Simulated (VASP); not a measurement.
# LuSe (Fm-3m) in VASP: further runs, part 2 of 2

VASP 6.6.1. Earlier steps stand in the parts before.

## 4. Single point, r2SCAN

This run uses another cell than the first one, of 21.60 Å³/atom.

POSCAR

```
LuSe
1.0
    0.0000000000      2.7849661600      2.7849661600
    2.7849661600      0.0000000000      2.7849661600
    2.7849661600      2.7849661600      0.0000000000
Lu Se
1 1
Direct
    0.0000000000      0.0000000000      0.0000000000
    0.5000000000      0.5000000000      0.5000000000
```

INCAR.step1

```
PREC     = Accurate       # precision mode
ENCUT    = 520            # plane-wave cutoff, eV
ISMEAR   = -1             # smearing method
SIGMA    = 0.1            # smearing width, eV
LREAL    = False          # projectors in reciprocal space
LASPH    = True           # aspherical terms in the spheres
NELM     = 80             # most SCF steps
NBANDS   = 22             # bands
GGA      = PE             # functional
ALGO     = Normal         # electronic algorithm
EDIFF    = 1E-4           # SCF threshold, eV
LWAVE    = True           # write WAVECAR
LCHARG   = False          # write CHGCAR
```

INCAR.step2

```
PREC     = Accurate       # precision mode
ENCUT    = 520            # plane-wave cutoff, eV
EDIFF    = 1E-6           # SCF threshold, eV
ISMEAR   = -1             # smearing method
SIGMA    = 0.1            # smearing width, eV
LREAL    = False          # projectors in reciprocal space
LASPH    = True           # aspherical terms in the spheres
NELM     = 80             # most SCF steps
ALGO     = Normal         # electronic algorithm
ISIF     = 2              # what is computed and relaxed
LWAVE    = False          # write WAVECAR
LCHARG   = False          # write CHGCAR
METAGGA  = R2SCAN         # meta-GGA
LMIXTAU  = True         
NBANDS   = 22             # bands
ISTART   = 1
```

KPOINTS

```
Automatic mesh
0
Gamma
  10 10 10
```

Potentials or basis: VASP PAW PBE potentials, release 64 (Lu, Se).

Started as:

```bash
$ cat potpaw_PBE.64/Lu/POTCAR potpaw_PBE.64/Se/POTCAR > POTCAR
$ cp INCAR.step1 INCAR
$ mpirun -np 1 vasp_std > vasp.out
$ cp INCAR.step2 INCAR
$ mpirun -np 1 vasp_std > vasp.out
```

OUTCAR:

```text
PREC = Accurate
   ENCUT = 520
   EDIFF = 1E-6
   ISMEAR = -1
   LREAL = False
   LASPH = True
   NELM = 80
   ISIF = 2
   METAGGA = R2SCAN
   ISTART = 1

 ion  position               nearest neighbor table
   1  0.000  0.000  0.000-   2 2.78   2 2.78   2 2.78   2 2.78   2 2.78   2 2.78
   2  0.500  0.500  0.500-   1 2.78   1 2.78   1 2.78   1 2.78   1 2.78   1 2.78

  LATTYP: Found a face centered cubic cell.
 ALAT       =     5.5699323200

  Lattice vectors:

 A1 = (   0.0000000000,   2.7849661600,   2.7849661600)
 A2 = (   2.7849661600,   0.0000000000,   2.7849661600)
 A3 = (   2.7849661600,   2.7849661600,   0.0000000000)

Analysis of symmetry for initial positions (statically):
=====================================================================
 Subroutine PRICEL returns:
 Original cell was already a primitive cell.

 Routine SETGRP: Setting up the symmetry group for a
 face centered cubic supercell.

 Subroutine GETGRP returns: Found 48 space group operations
 (whereof 48 operations were pure point group operations)
 out of a pool of 48 trial point group operations.

The static configuration has the point symmetry O_h .

Analysis of symmetry for dynamics (positions and initial velocities):
=====================================================================
 Subroutine PRICEL returns:
 Original cell was already a primitive cell.

 Routine SETGRP: Setting up the symmetry group for a
 face centered cubic supercell.

 Subroutine GETGRP returns: Found 48 space group operations
 (whereof 48 operations were pure point group operations)
 out of a pool of 48 trial point group operations.

The dynamic configuration has the point symmetry O_h .

 Subroutine INISYM returns: Found 48 space group operations
 (whereof 48 operations are pure point group operations),
 and found     1 'primitive' translations
[... 101 lines left out ...]
   ISIF   =      2    stress and relaxation
   ISYM   =      2    0-nonsym 1-usesym 2-fastsym
   POTIM  = 0.5000    time-step for ionic-motion
   TEBEG  =    0.0;   TEEND  =   0.0 temperature during run
   PSTRESS=    0.0 pullay stress
   NELECT =      31.0000    total number of electrons
   NUPDOWN=      -1.0000    fix difference up-down
   EMIN   =  10.00;   EMAX   =-10.00  energy-range for DOS
   EFERMI =   0.00;   METHOD = LEGACY
   ISMEAR =    -1;   SIGMA  =   0.10  broadening in eV -4-tet -1-fermi 0-gaus
   EFERMI_NEDOS =   21; number of points for ismear=-14 and -15
   IALGO  =     38    algorithm
   IMIX   =      4    mixing-type and parameters
     AMIX     =   0.40;   BMIX     =  1.00
     AMIX_MAG =   1.60;   BMIX_MAG =  1.00
  volume/ion in A,a.u.               =      21.60       145.77
  Fermi-wavevector in a.u.,A,eV,Ry     =   1.465656  2.769689 29.227333  2.148148
  Thomas-Fermi vector in A             =   2.581487
   LORBIT       =      0    0 simple, 1 ext, 2 COOP (PROOUT), +10 PAW based schemes
   METAGGA = R2SCAN    functional components
   LHFCALC =     F    Hartree Fock is set to
   AEXX    =    0.0000 exact exchange contribution
   IVDW    =     0    specifies the selected vdW correction
   LEPSILON=     F    determine dielectric tensor
   LRPA    =     F    only Hartree local field effects (RPA)
 non-spin polarized calculation
  energy-cutoff  :      520.00
  volume of cell :       43.20
 maximum number of plane-waves:      1211
 NGX is ok and might be reduce to    30
   NGX = 15   NGY = 15   NGZ = 15

 number of electron      30.9999992 magnetization

 Free energy of the ion-electron system (eV)
  ---------------------------------------------------
  ext. energy  EPLUGINS =         0.00000000
  ---------------------------------------------------
  free energy    TOTEN  =       -55.90449327 eV

  energy without entropy =      -55.87319781  energy(sigma->0) =      -55.88884554

 E-fermi :   6.1565     XC(G=0): -11.8212

 val. band max:        6.0921856921   @ k =   0.1000   0.0000   0.0000
 cond. band min:       6.1705753452   @ k =   0.2000   0.0000   0.0000
 fundamental gap:      0.0783896532
 Fermi energy:         6.1565204409

 k-point     1 :       0.0000    0.0000    0.0000
  band No.  band energies     occupation
      1     -53.2130      2.00000
      2     -23.2336      2.00000
      3     -23.2335      2.00000
      4     -23.2335      2.00000
      5     -10.6788      2.00000
      6      -0.6089      2.00000
[... 589 lines left out ...]
     21      10.9376      0.00000
     22      14.1416      0.00000

 [... further k-points ...]
[... 5 lines left out ...]
  --------------------------------------------------------------------------------------
  -------------------------------------------------------------------------------------
  Total        0.6683862      0.6683862      0.6683862      0.0000000      0.0000000     -0.0000000
  in kB       24.7883894     24.7883894     24.7883894      0.0000000      0.0000000     -0.0000000
  external PRESSURE =      24.7883894 kB  Pullay stress =       0.0000000 kB

 VOLUME and BASIS-vectors are now :
 -----------------------------------------------------------------------------
  energy-cutoff  :      520.00
  volume of cell :       43.20
      direct lattice vectors                 reciprocal lattice vectors
     0.000000000  2.784966160  2.784966160    -0.179535395  0.179535395  0.179535395
     2.784966160  0.000000000  2.784966160     0.179535395 -0.179535395  0.179535395
     2.784966160  2.784966160  0.000000000     0.179535395  0.179535395 -0.179535395

 POSITION                                       TOTAL-FORCE (eV/Angst)
 -----------------------------------------------------------------------------------
      0.00000      0.00000      0.00000         0.000000      0.000000     -0.000000
      2.78497      2.78497      2.78497         0.000000     -0.000000      0.000000
 -----------------------------------------------------------------------------------
    total drift:                               -0.000000      0.000000      0.000000

  FREE ENERGIE OF THE ION-ELECTRON SYSTEM (eV)
  ---------------------------------------------------
  free  energy   TOTEN  =       -55.9044932712 eV

  energy  without entropy=      -55.8731978071  energy(sigma->0) =      -55.88884554
```

OUTCAR.step1:

```text
PREC = Accurate
   ENCUT = 520
   ISMEAR = -1
   LREAL = False
   LASPH = True
[... 821 lines left out ...]
      0.00000      0.00000      0.00000         0.000000      0.000000     -0.000000
      2.78497      2.78497      2.78497        -0.000000     -0.000000      0.000000
 -----------------------------------------------------------------------------------
    total drift:                               -0.000000      0.000000      0.000000

  FREE ENERGIE OF THE ION-ELECTRON SYSTEM (eV)
  ---------------------------------------------------
  free  energy   TOTEN  =       -11.0552064628 eV

  energy  without entropy=      -11.0227544673  energy(sigma->0) =      -11.03898047
```

Wall time 5.9 min (1 thread of Intel Xeon 8259CL, shared host); peak memory 0.22 GiB.

What came out:

- Free energy: -55.9045 eV
- Pressure: 2.5 GPa
- Band gap on the k mesh: zero (an odd number of electrons rules out a gap without spin polarisation)

Caveat: the PAW data sets were made with another functional, which shifts forces and pressure a little; spin-orbit coupling is left out, which moves the levels of the heavy elements.

## 5. Single point, r2SCAN

This run uses another cell than the first one, of 22.04 Å³/atom.

POSCAR

```
LuSe
1.0
    0.0000000000      2.8037840711      2.8037840711
    2.8037840711      0.0000000000      2.8037840711
    2.8037840711      2.8037840711      0.0000000000
Lu Se
1 1
Direct
    0.0000000000      0.0000000000      0.0000000000
    0.5000000000      0.5000000000      0.5000000000
```

INCAR.step1

```
PREC = Accurate
ENCUT = 520
ISMEAR = -1
SIGMA = 0.1
LREAL = F
LASPH = T
NELM = 80
NBANDS = 22
GGA = PE
ALGO = Normal
EDIFF = 1E-4
LWAVE = T
LCHARG = F
```

INCAR.step2

```
PREC = Accurate
ENCUT = 520
EDIFF = 1E-6
ISMEAR = -1
SIGMA = 0.1
LREAL = F
LASPH = T
NELM = 80
ALGO = Normal
ISIF = 2
LWAVE = F
LCHARG = F
METAGGA = R2SCAN
LMIXTAU = T
NBANDS = 22
ISTART = 1
```

KPOINTS is that of step 4.

Started as:

```bash
$ cat potpaw_PBE.64/Lu/POTCAR potpaw_PBE.64/Se/POTCAR > POTCAR
$ cp INCAR.step1 INCAR
$ mpirun -np 1 vasp_std > vasp.out
$ cp INCAR.step2 INCAR
$ mpirun -np 1 vasp_std > vasp.out
```

Wall time 5.8 min (1 thread of Intel Xeon 8259CL, shared host); peak memory 0.21 GiB.

The run converged. Its results:

```yaml
Free_energy: -55.9137 eV
Pressure: 0.5 GPa
Band_gap_on_the_k_mesh: zero (an odd number of electrons rules out a gap without spin polarisation)
```

Levels at points of the mesh, in eV from the Fermi level:
```
           k point  band 11  band 12  band 13  band 14  band 15  band 16  band 17  band 18  band 19  band 20
(0.00, 0.00, 0.00)    -6.63    -6.63    -3.51    -3.51    -3.51    -0.27    -0.27    -0.27     0.53     0.65
(0.50, 0.00, 0.00)    -6.65    -6.63    -6.63    -5.67    -5.67     1.64     2.64     2.71     2.71     5.58
(0.50, 0.50, 0.00)    -6.66    -6.63    -6.62    -4.64    -4.64    -2.44     1.34     1.92     3.74     3.74
```

Caveat: the PAW data sets were made with another functional, which shifts forces and pressure a little; spin-orbit coupling is left out, which moves the levels of the heavy elements.

## 6. Single point, r2SCAN

This run uses another cell than the first one, of 22.04 Å³/atom.

POSCAR

```
LuSe
1.0
    0.0000000000      2.8037840700      2.8037840700
    2.8037840700      0.0000000000      2.8037840700
    2.8037840700      2.8037840700      0.0000000000
Lu Se
1 1
Direct
    0.0000000000      0.0000000000      0.0000000000
    0.5000000000      0.5000000000      0.5000000000
```

INCAR.step1

```
SYSTEM = LuSe
  PREC = Accurate
  ENCUT = 520
  ISMEAR = -1
  SIGMA = 0.1
  LREAL = .FALSE.
  LASPH = .TRUE.
  NELM = 60
  NBANDS = 22
  GGA = PE
  ALGO = Normal
  EDIFF = 1E-4
  LWAVE = .TRUE.
  LCHARG = .FALSE.
```

INCAR.step2

```
SYSTEM = LuSe
  PREC = Accurate
  ENCUT = 520
  EDIFF = 1E-6
  ISMEAR = -1
  SIGMA = 0.1
  LREAL = .FALSE.
  LASPH = .TRUE.
  NELM = 60
  ALGO = Normal
  ISIF = 2
  LWAVE = .FALSE.
  LCHARG = .FALSE.
  METAGGA = R2SCAN
  LMIXTAU = .TRUE.
  NBANDS = 22
  ISTART = 1
```

KPOINTS

```
Automatic mesh
0
G
  10 10 10
  0 0 0
```

Potentials or basis: VASP PAW PBE potentials, release 64 (Lu, Se).

Started as:

```bash
$ cat potpaw_PBE.64/Lu/POTCAR potpaw_PBE.64/Se/POTCAR > POTCAR
$ cp INCAR.step1 INCAR
$ mpirun -np 1 vasp_std > vasp.out
$ cp INCAR.step2 INCAR
$ mpirun -np 1 vasp_std > vasp.out
```

OUTCAR:

```text
SYSTEM = LuSe
   PREC = Accurate
   ENCUT = 520
   EDIFF = 1E-6
   ISMEAR = -1
   LREAL = .FALSE.
   LASPH = .TRUE.
   NELM = 60
   ISIF = 2
   METAGGA = R2SCAN
   ISTART = 1

 ion  position               nearest neighbor table
   1  0.000  0.000  0.000-   2 2.80   2 2.80   2 2.80   2 2.80   2 2.80   2 2.80
   2  0.500  0.500  0.500-   1 2.80   1 2.80   1 2.80   1 2.80   1 2.80   1 2.80

  LATTYP: Found a face centered cubic cell.
 ALAT       =     5.6075681400

  Lattice vectors:

 A1 = (   0.0000000000,   2.8037840700,   2.8037840700)
 A2 = (   2.8037840700,   0.0000000000,   2.8037840700)
 A3 = (   2.8037840700,   2.8037840700,   0.0000000000)

Analysis of symmetry for initial positions (statically):
=====================================================================
 Subroutine PRICEL returns:
 Original cell was already a primitive cell.

 Routine SETGRP: Setting up the symmetry group for a
 face centered cubic supercell.

 Subroutine GETGRP returns: Found 48 space group operations
 (whereof 48 operations were pure point group operations)
 out of a pool of 48 trial point group operations.

The static configuration has the point symmetry O_h .

Analysis of symmetry for dynamics (positions and initial velocities):
=====================================================================
 Subroutine PRICEL returns:
 Original cell was already a primitive cell.

 Routine SETGRP: Setting up the symmetry group for a
 face centered cubic supercell.

 Subroutine GETGRP returns: Found 48 space group operations
 (whereof 48 operations were pure point group operations)
 out of a pool of 48 trial point group operations.

The dynamic configuration has the point symmetry O_h .

 Subroutine INISYM returns: Found 48 space group operations
 (whereof 48 operations are pure point group operations),
 and found     1 'primitive' translations

[... 100 lines left out ...]
   ISIF   =      2    stress and relaxation
   ISYM   =      2    0-nonsym 1-usesym 2-fastsym
   POTIM  = 0.5000    time-step for ionic-motion
   TEBEG  =    0.0;   TEEND  =   0.0 temperature during run
   PSTRESS=    0.0 pullay stress
   NELECT =      31.0000    total number of electrons
   NUPDOWN=      -1.0000    fix difference up-down
   EMIN   =  10.00;   EMAX   =-10.00  energy-range for DOS
   EFERMI =   0.00;   METHOD = LEGACY
   ISMEAR =    -1;   SIGMA  =   0.10  broadening in eV -4-tet -1-fermi 0-gaus
   EFERMI_NEDOS =   21; number of points for ismear=-14 and -15
   IALGO  =     38    algorithm
   IMIX   =      4    mixing-type and parameters
     AMIX     =   0.40;   BMIX     =  1.00
     AMIX_MAG =   1.60;   BMIX_MAG =  1.00
  volume/ion in A,a.u.               =      22.04       148.74
  Fermi-wavevector in a.u.,A,eV,Ry     =   1.455819  2.751100 28.836325  2.119410
  Thomas-Fermi vector in A             =   2.572810
   LORBIT       =      0    0 simple, 1 ext, 2 COOP (PROOUT), +10 PAW based schemes
   METAGGA = R2SCAN    functional components
   LHFCALC =     F    Hartree Fock is set to
   AEXX    =    0.0000 exact exchange contribution
   IVDW    =     0    specifies the selected vdW correction
   LEPSILON=     F    determine dielectric tensor
   LRPA    =     F    only Hartree local field effects (RPA)
 non-spin polarized calculation
  energy-cutoff  :      520.00
  volume of cell :       44.08
 maximum number of plane-waves:      1243
 NGX is ok and might be reduce to    30
   NGX = 15   NGY = 15   NGZ = 15

 number of electron      30.9999996 magnetization

 Free energy of the ion-electron system (eV)
  ---------------------------------------------------
  ext. energy  EPLUGINS =         0.00000000
  ---------------------------------------------------
  free energy    TOTEN  =       -55.91373888 eV

  energy without entropy =      -55.88158590  energy(sigma->0) =      -55.89766239

 E-fermi :   6.0241     XC(G=0): -11.7075

 val. band max:        5.9727698121   @ k =   0.1000   0.0000   0.0000
 cond. band min:       6.0258714783   @ k =   0.2000   0.0000   0.0000
 fundamental gap:      0.0531016662
 Fermi energy:         6.0240998102

 k-point     1 :       0.0000    0.0000    0.0000
  band No.  band energies     occupation
      1     -53.4080      2.00000
      2     -23.4240      2.00000
      3     -23.4239      2.00000
      4     -23.4239      2.00000
      5     -10.7275      2.00000
      6      -0.7830      2.00000
[... 589 lines left out ...]
     21      10.6721      0.00000
     22      13.8378      0.00000

 [... further k-points ...]
[... 5 lines left out ...]
  --------------------------------------------------------------------------------------
  -------------------------------------------------------------------------------------
  Total        0.1342016      0.1342016      0.1342016     -0.0000000      0.0000000     -0.0000000
  in kB        4.8775839      4.8775839      4.8775839     -0.0000000      0.0000000     -0.0000000
  external PRESSURE =       4.8775839 kB  Pullay stress =       0.0000000 kB

 VOLUME and BASIS-vectors are now :
 -----------------------------------------------------------------------------
  energy-cutoff  :      520.00
  volume of cell :       44.08
      direct lattice vectors                 reciprocal lattice vectors
     0.000000000  2.803784070  2.803784070    -0.178330423  0.178330423  0.178330423
     2.803784070  0.000000000  2.803784070     0.178330423 -0.178330423  0.178330423
     2.803784070  2.803784070  0.000000000     0.178330423  0.178330423 -0.178330423

 POSITION                                       TOTAL-FORCE (eV/Angst)
 -----------------------------------------------------------------------------------
      0.00000      0.00000      0.00000         0.000000      0.000000      0.000000
      2.80378      2.80378      2.80378        -0.000000     -0.000000     -0.000000
 -----------------------------------------------------------------------------------
    total drift:                               -0.000000      0.000000      0.000000

  FREE ENERGIE OF THE ION-ELECTRON SYSTEM (eV)
  ---------------------------------------------------
  free  energy   TOTEN  =       -55.9137388815 eV

  energy  without entropy=      -55.8815859048  energy(sigma->0) =      -55.89766239
```

OSZICAR.step1:

```text
N       E                     dE             d eps       ncg     rms          rms(c)
DAV:   1     0.146919281955E+03    0.14692E+03   -0.12523E+04  2816   0.450E+03
DAV:   2     0.111888768236E+01   -0.14580E+03   -0.13822E+03  2368   0.489E+02
DAV:   3    -0.107949729710E+02   -0.11914E+02   -0.11713E+02  2410   0.869E+01
DAV:   4    -0.112540554956E+02   -0.45908E+00   -0.45596E+00  2890   0.156E+01
DAV:   5    -0.112656974243E+02   -0.11642E-01   -0.11634E-01  2604   0.242E+00    0.638E+00
DAV:   6    -0.110995150542E+02    0.16618E+00   -0.30385E-01  3242   0.263E+01    0.356E+00
DAV:   7    -0.110736316935E+02    0.25883E-01   -0.19829E-01  3308   0.475E+00    0.897E-01
DAV:   8    -0.110708681260E+02    0.27636E-02   -0.20390E-02  3320   0.310E+00    0.137E-01
DAV:   9    -0.110709215136E+02   -0.53388E-04   -0.20242E-03  3280   0.938E-01    0.747E-02
DAV:  10    -0.110710075940E+02   -0.86080E-04   -0.29461E-04  2804   0.247E-01
   1 F= -.11071008E+02 E0= -.11054296E+02  d E =-.334226E-01
```

It took 5.7 min on 1 thread of Intel Xeon 8259CL, shared host; peak memory 0.21 GiB.

Results:

```
Free energy            : -55.9137 eV
Pressure               : 0.5 GPa
Band gap on the k mesh : zero (an odd number of electrons rules out a gap without spin polarisation)
```

Levels at points of the mesh, in eV from the Fermi level:
| k point | band 12 | band 13 | band 14 | band 15 | band 16 | band 17 | band 18 | band 19 |
| --- | --- | --- | --- | --- | --- | --- | --- | --- |
| (0.00, 0.00, 0.00) | -6.63 | -3.51 | -3.51 | -3.51 | -0.27 | -0.27 | -0.27 | 0.53 |
| (0.50, 0.00, 0.00) | -6.63 | -6.63 | -5.67 | -5.67 | 1.64 | 2.64 | 2.71 | 2.71 |
| (0.50, 0.50, 0.00) | -6.63 | -6.62 | -4.64 | -4.64 | -2.44 | 1.34 | 1.92 | 3.74 |

Caveat: the PAW data sets were made with another functional, which shifts forces and pressure a little; spin-orbit coupling is left out, which moves the levels of the heavy elements.

## 7. The runs side by side

| cell | gap on the mesh (eV) | pressure (GPa) |
| --- | --- | --- |
| a = 3.884 Å, angles 60.0°, 2 atoms | none | 7.2 |
| a = 3.912 Å, angles 60.0°, 2 atoms | none | 4.7 |
| a = 3.939 Å, angles 60.0°, 2 atoms | none | 2.5 |
| a = 3.965 Å, angles 60.0°, 2 atoms | none | 0.5 |

Alike in all rows: task single point; level r2SCAN; potentials or basis VASP PAW PBE potentials, release 64 (Lu, Se); no spin polarisation; k mesh 10 × 10 × 10; cutoff (eV) 520; smearing fermi-dirac 0.1 eV.

Caveats: the PAW data sets were made with another functional, which shifts forces and pressure a little; spin-orbit coupling is left out, which moves the levels of the heavy elements; the cell stands under pressure (at least some runs).

Absolute energies hang on the potentials; compare differences alone.
